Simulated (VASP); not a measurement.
# LuBi2BrO4 (P4/mmm) in VASP: single point with r2SCAN

Aim: the single point of LuBi2BrO4 with r2SCAN.

Program: VASP 6.6.1. These are calculated values, not measurements. Logs are shortened: lines on timing, memory, paths and dates and some standing lists are left out, and cuts for length are marked.

**1. The cell of the first run**

The structure is tetragonal, space group P4/mmm (No. 123). Conventional cell: a = 3.847 Å, b = 3.847 Å, c = 9.135 Å, α = 90.00°, β = 90.00°, γ = 90.00°. Within 3.1 Å of Lu (site symmetry 4/mmm) lie 8 O at 2.34 Å. Within 3.0 Å of Bi (site symmetry 4mm) lie 4 O at 2.24 Å. Within 3.0 Å of O (site symmetry 2mm) lie 2 Bi at 2.24 Å and 2 Lu at 2.34 Å and 5 O at 2.67 to 2.72 Å. Within 4.6 Å of Br (site symmetry 4/mmm) lie 8 Bi at 3.43 Å and 8 O at 3.76 Å and 4 Br at 3.85 Å and 2 Lu at 4.57 Å.

**2. Single point, r2SCAN**

The input, POSCAR:

```
LuBi2BrO4
1.0
    3.8473080000      0.0000000000      0.0000000000
    0.0000000000      3.8473080000      0.0000000000
    0.0000000000      0.0000000000      9.1354540000
Lu Bi O Br
1 2 4 1
Direct
    0.0000000000      0.0000000000      0.0000000000
    0.5000000000      0.5000000000      0.7293000000
    0.5000000000      0.5000000000      0.2707000000
    0.5000000000      0.0000000000      0.8540000000
    0.0000000000      0.5000000000      0.8540000000
    0.5000000000      0.0000000000      0.1460000000
    0.0000000000      0.5000000000      0.1460000000
    0.0000000000      0.0000000000      0.5000000000
```

The input, INCAR.step1:

```
PREC = Accurate ; ENCUT = 520
ISMEAR = 0 ; SIGMA = 0.0336
LREAL = False ; LASPH = True
NELM = 100 ; NBANDS = 53
GGA = PE ; ALGO = Normal
EDIFF = 1E-4 ; LWAVE = True
LCHARG = False
```

The input, INCAR.step2:

```
PREC = Accurate ; ENCUT = 520
EDIFF = 1E-6 ; ISMEAR = 0
SIGMA = 0.0336 ; LREAL = False
LASPH = True ; NELM = 100
ALGO = Normal ; ISIF = 2
LWAVE = False ; LCHARG = False
METAGGA = R2SCAN ; LMIXTAU = True
NBANDS = 53 ; ISTART = 1
```

The input, KPOINTS:

```
Automatic mesh
0
Gamma
  7 7 3
```

Potentials or basis: VASP PAW PBE potentials, release 64 (Lu, Bi_d, O, Br).

Command:

```bash
> cat potpaw_PBE.64/Lu/POTCAR potpaw_PBE.64/Bi_d/POTCAR potpaw_PBE.64/O/POTCAR potpaw_PBE.64/Br/POTCAR > POTCAR
> cp INCAR.step1 INCAR
> mpirun -np 1 vasp_std > vasp.out
> cp INCAR.step2 INCAR
> mpirun -np 1 vasp_std > vasp.out
```

OUTCAR:

```text
PREC = Accurate
   ENCUT = 520
   EDIFF = 1E-6
   ISMEAR = 0
   LREAL = False
   LASPH = True
   NELM = 100
   ISIF = 2
   METAGGA = R2SCAN
   ISTART = 1

 ion  position               nearest neighbor table
   1  0.000  0.000  0.000-   4 2.34   5 2.34   6 2.34   7 2.34   5 2.34   7 2.34   4 2.34   6 2.34
                             2 3.68   3 3.68   2 3.68   3 3.68   2 3.68   3 3.68   2 3.68   3 3.68
   2  0.500  0.500  0.729-   4 2.24   5 2.24   4 2.24   5 2.24   1 3.68   1 3.68   1 3.68   1 3.68

   3  0.500  0.500  0.271-   6 2.24   7 2.24   6 2.24   7 2.24   1 3.68   1 3.68   1 3.68   1 3.68

   4  0.500  0.000  0.854-   2 2.24   2 2.24   1 2.34   1 2.34
   5  0.000  0.500  0.854-   2 2.24   2 2.24   1 2.34   1 2.34
   6  0.500  0.000  0.146-   3 2.24   3 2.24   1 2.34   1 2.34
   7  0.000  0.500  0.146-   3 2.24   3 2.24   1 2.34   1 2.34
   8  0.000  0.000  0.500-

  LATTYP: Found a simple tetragonal cell.
 ALAT       =     3.8473080000
 C/A-ratio  =     2.3745054984

  Lattice vectors:

 A1 = (   3.8473080000,   0.0000000000,   0.0000000000)
 A2 = (   0.0000000000,   3.8473080000,   0.0000000000)
 A3 = (   0.0000000000,   0.0000000000,   9.1354540000)

Analysis of symmetry for initial positions (statically):
=====================================================================
 Subroutine PRICEL returns:
 Original cell was already a primitive cell.

 Routine SETGRP: Setting up the symmetry group for a
 simple tetragonal supercell.

 Subroutine GETGRP returns: Found 16 space group operations
 (whereof 16 operations were pure point group operations)
 out of a pool of 16 trial point group operations.

The static configuration has the point symmetry D_4h.

Analysis of symmetry for dynamics (positions and initial velocities):
=====================================================================
 Subroutine PRICEL returns:
 Original cell was already a primitive cell.

 Routine SETGRP: Setting up the symmetry group for a
 simple tetragonal supercell.

 Subroutine GETGRP returns: Found 16 space group operations
 (whereof 16 operations were pure point group operations)
 out of a pool of 16 trial point group operations.

The dynamic configuration has the point symmetry D_4h.

 Subroutine INISYM returns: Found 16 space group operations
 (whereof 16 operations are pure point group operations),
 and found     1 'primitive' translations

----------------------------------------------------------------------------------------

                                     Primitive cell

  volume of cell :     135.2210

  direct lattice vectors                    reciprocal lattice vectors
     3.847308000  0.000000000  0.000000000     0.259922003  0.000000000  0.000000000
     0.000000000  3.847308000  0.000000000     0.000000000  0.259922003  0.000000000
     0.000000000  0.000000000  9.135454000     0.000000000  0.000000000  0.109463635

  length of vectors
     3.847308000  3.847308000  9.135454000     0.259922003  0.259922003  0.109463635

  position of ions in fractional coordinates (direct lattice)
     0.000000000  0.000000000  0.000000000
     0.500000000  0.500000000  0.729300000
     0.500000000  0.500000000  0.270700000
     0.500000000  0.000000000  0.854000000
     0.000000000  0.500000000  0.854000000
     0.500000000  0.000000000  0.146000000
     0.000000000  0.500000000  0.146000000
     0.000000000  0.000000000  0.500000000

  ion indices of the primitive-cell ions
   primitive index   ion index
                 1           1
                 2           2
                 3           3
                 4           4
                 5           5
                 6           6
                 7           7
                 8           8

----------------------------------------------------------------------------------------

 KPOINTS: Automatic mesh

Automatic generation of k-mesh.
 Grid dimensions read from file:
 generate k-points for:    7    7    3

 Generating k-lattice:

  Cartesian coordinates                     Fractional coordinates (reciprocal lattice)
     0.037131715  0.000000000  0.000000000     0.142857143  0.000000000  0.000000000
     0.000000000  0.037131715  0.000000000     0.000000000  0.142857143  0.000000000
     0.000000000  0.000000000  0.036487878     0.000000000  0.000000000  0.333333333

  Length of vectors
     0.037131715  0.037131715  0.036487878

  Shift w.r.t. Gamma in fractional coordinates (k-lattice)
     0.000000000  0.000000000  0.000000000

 Subroutine IBZKPT returns following result:
 ===========================================

 Found     20 irreducible k-points:

 Following reciprocal coordinates:
            Coordinates               Weight
  0.000000  0.000000  0.000000      1.000000
  0.142857  0.000000  0.000000      4.000000
  0.285714  0.000000  0.000000      4.000000
  0.428571  0.000000  0.000000      4.000000
  0.142857  0.142857  0.000000      4.000000
  0.285714  0.142857  0.000000      8.000000
[... 12 lines left out ...]
  0.428571  0.285714  0.333333     16.000000
  0.428571  0.428571  0.333333      8.000000
   k-points           NKPTS =     20   k-points in BZ     NKDIM =     20   number of bands    NBANDS=     53
   number of dos      NEDOS =    301   number of ions     NIONS =      8
   total plane-waves  NPLWV =  63000
   dimension x,y,z NGX =    30 NGY =   30 NGZ =   70
   dimension x,y,z NGXF=    60 NGYF=   60 NGZF=  140
   ions per type =               1   2   4   1
   NGX,Y,Z   is equivalent  to a cutoff of  12.96, 12.96, 12.74 a.u.
   NGXF,Y,Z  is equivalent  to a cutoff of  25.93, 25.93, 25.48 a.u.
 SYSTEM =  unknown system
   PREC   = accura    normal or accurate (medium, high low for compatibility)
   ISTART =      1    job   : 0-new  1-cont  2-samecut
   ICHARG =      0    charge: 1-file 2-atom 10-const
   ISPIN  =      1    spin polarized calculation?
   LNONCOLLINEAR =      F non collinear calculations
   LSORBIT =      F    spin-orbit coupling
   LASPH  =      T    aspherical Exc in radial PAW
   ENCUT  =  520.0 eV  38.22 Ry    6.18 a.u.   7.15  7.15 16.99*2*pi/ulx,y,z
   NELM   =    100;   NELMIN=  2; NELMDL=  0     # of ELM steps
   EDIFF  = 0.1E-05   stopping-criterion for ELM
   LREAL  =      F    real-space projection
   EDIFFG = 0.1E-04   stopping-criterion for IOM
   NSW    =      0    number of steps for IOM
   IBRION =     -1    ionic relax: 0-MD 1-quasi-New 2-CG
   NFREE  =      0    steps in history (QN), initial steepest desc. (CG)
   ISIF   =      2    stress and relaxation
   ISYM   =      2    0-nonsym 1-usesym 2-fastsym
   POTIM  = 0.5000    time-step for ionic-motion
   TEBEG  =    0.0;   TEEND  =   0.0 temperature during run
   PSTRESS=    0.0 pullay stress
   NELECT =      86.0000    total number of electrons
   NUPDOWN=      -1.0000    fix difference up-down
   EMIN   =  10.00;   EMAX   =-10.00  energy-range for DOS
   EFERMI =   0.00;   METHOD = LEGACY
   ISMEAR =     0;   SIGMA  =   0.03  broadening in eV -4-tet -1-fermi 0-gaus
   EFERMI_NEDOS =   21; number of points for ismear=-14 and -15
   IALGO  =     38    algorithm
   IMIX   =      4    mixing-type and parameters
     AMIX     =   0.40;   BMIX     =  1.00
     AMIX_MAG =   1.60;   BMIX_MAG =  1.00
  volume/ion in A,a.u.               =      16.90       114.06
  Fermi-wavevector in a.u.,A,eV,Ry     =   1.407861  2.660471 26.967717  1.982071
  Thomas-Fermi vector in A             =   2.530077
   LORBIT       =      0    0 simple, 1 ext, 2 COOP (PROOUT), +10 PAW based schemes
   METAGGA = R2SCAN    functional components
   LHFCALC =     F    Hartree Fock is set to
   AEXX    =    0.0000 exact exchange contribution
   IVDW    =     0    specifies the selected vdW correction
   LEPSILON=     F    determine dielectric tensor
   LRPA    =     F    only Hartree local field effects (RPA)
 non-spin polarized calculation
 Gauss-broadening in eV      SIGMA  =   0.03
  energy-cutoff  :      520.00
  volume of cell :      135.22
 maximum number of plane-waves:      3662
 NGX is ok and might be reduce to    30
   NGX = 15   NGY = 15   NGZ = 33

 number of electron      86.0000016 magnetization

 Free energy of the ion-electron system (eV)
  ---------------------------------------------------
  ext. energy  EPLUGINS =         0.00000000
  ---------------------------------------------------
  free energy    TOTEN  =      -209.44371047 eV

  energy without entropy =     -209.44371047  energy(sigma->0) =     -209.44371047

 E-fermi :   4.2630     XC(G=0): -11.2690

 val. band max:        4.0527747225   @ k =   0.4286   0.0000   0.3333
 cond. band min:       5.9404839752   @ k =   0.0000   0.0000   0.0000
 fundamental gap:      1.8877092527
 Fermi energy:         4.2629839457

 k-point     1 :       0.0000    0.0000    0.0000
  band No.  band energies     occupation
      1     -51.0260      2.00000
      2     -21.2692      2.00000
      3     -21.0714      2.00000
      4     -21.0714      2.00000
      5     -18.7705      2.00000
      6     -18.7638      2.00000
[... 45 lines left out ...]
     52      11.4539      0.00000
     53      12.1949      0.00000

 k-point     2 :       0.1429    0.0000    0.0000
  band No.  band energies     occupation
      1     -51.0254      2.00000
      2     -21.2535      2.00000
      3     -21.1259      2.00000
      4     -21.0695      2.00000
      5     -18.7530      2.00000
      6     -18.7496      2.00000
[... 45 lines left out ...]
     52      12.0218      0.00000
     53      12.6780      0.00000
[... 950 lines left out ...]
     52      13.1017      0.00000
     53      13.5777      0.00000

 k-point    20 :       0.4286    0.4286    0.3333
  band No.  band energies     occupation
      1     -51.0202      2.00000
      2     -21.3232      2.00000
      3     -21.3226      2.00000
      4     -21.1063      2.00000
      5     -18.6832      2.00000
      6     -18.6756      2.00000
[... 45 lines left out ...]
     52      12.8523      0.00000
     53      13.4026      0.00000

------------------------ aborting loop because EDIFF is reached ----------------------------------------

  FORCE on cell =-STRESS in cart. coord.  units (eV):
  Direction    XX          YY          ZZ          XY          YZ          ZX
  --------------------------------------------------------------------------------------
  -------------------------------------------------------------------------------------
  Total        0.4175191      0.4175191      0.4835850      0.0000000      0.0000000      0.0000000
  in kB        4.9470114      4.9470114      5.7297989      0.0000000      0.0000000      0.0000000
  external PRESSURE =       5.2079406 kB  Pullay stress =       0.0000000 kB

 VOLUME and BASIS-vectors are now :
 -----------------------------------------------------------------------------
  energy-cutoff  :      520.00
  volume of cell :      135.22
      direct lattice vectors                 reciprocal lattice vectors
     3.847308000  0.000000000  0.000000000     0.259922003  0.000000000  0.000000000
     0.000000000  3.847308000  0.000000000     0.000000000  0.259922003  0.000000000
     0.000000000  0.000000000  9.135454000     0.000000000  0.000000000  0.109463635

 POSITION                                       TOTAL-FORCE (eV/Angst)
 -----------------------------------------------------------------------------------
      0.00000      0.00000      0.00000         0.000000      0.000000      0.000000
      1.92365      1.92365      6.66249         0.000000     -0.000000      0.384983
      1.92365      1.92365      2.47297        -0.000000      0.000000     -0.384983
      1.92365      0.00000      7.80168        -0.000000     -0.000000     -0.248106
      0.00000      1.92365      7.80168         0.000000     -0.000000     -0.248106
      1.92365      0.00000      1.33378        -0.000000      0.000000      0.248106
      0.00000      1.92365      1.33378        -0.000000      0.000000      0.248106
      0.00000      0.00000      4.56773         0.000000      0.000000      0.000000
 -----------------------------------------------------------------------------------
    total drift:                                0.000000      0.000000     -0.000000

  FREE ENERGIE OF THE ION-ELECTRON SYSTEM (eV)
  ---------------------------------------------------
  free  energy   TOTEN  =      -209.4437104710 eV

  energy  without entropy=     -209.4437104710  energy(sigma->0) =     -209.44371047
```

Wall time 9.2 min (1 thread of Intel Xeon Platinum 8259CL at 2.50GHz (Skylake/Cascade Lake), shared host); peak memory 0.35 GiB.

What came out:

| Item | Value |
| --- | --- |
| Free energy | -209.4437 eV |
| Pressure | 0.5 GPa |
| Largest force | 0.385 eV/Å |
| Band gap on the k mesh | 1.89 eV (least direct gap 2.06 eV) |

Forces in eV/Å, atoms in the order of the input:
```
Lu   0.000  0.000  0.000
Bi   0.000  0.000  0.385
Bi   0.000  0.000 -0.385
O    0.000  0.000 -0.248
O    0.000  0.000 -0.248
O    0.000  0.000  0.248
O    0.000  0.000  0.248
Br   0.000  0.000  0.000
```

Stress tensor (GPa, compression positive):
```
0.49 0.00 0.00
0.00 0.49 0.00
0.00 0.00 0.57
```

Caveat: the PAW data sets were made with another functional, which shifts forces and pressure a little; spin-orbit coupling is left out, which moves the levels of the heavy elements; an odd mesh through Γ misses points on the zone boundary, where band edges can lie.
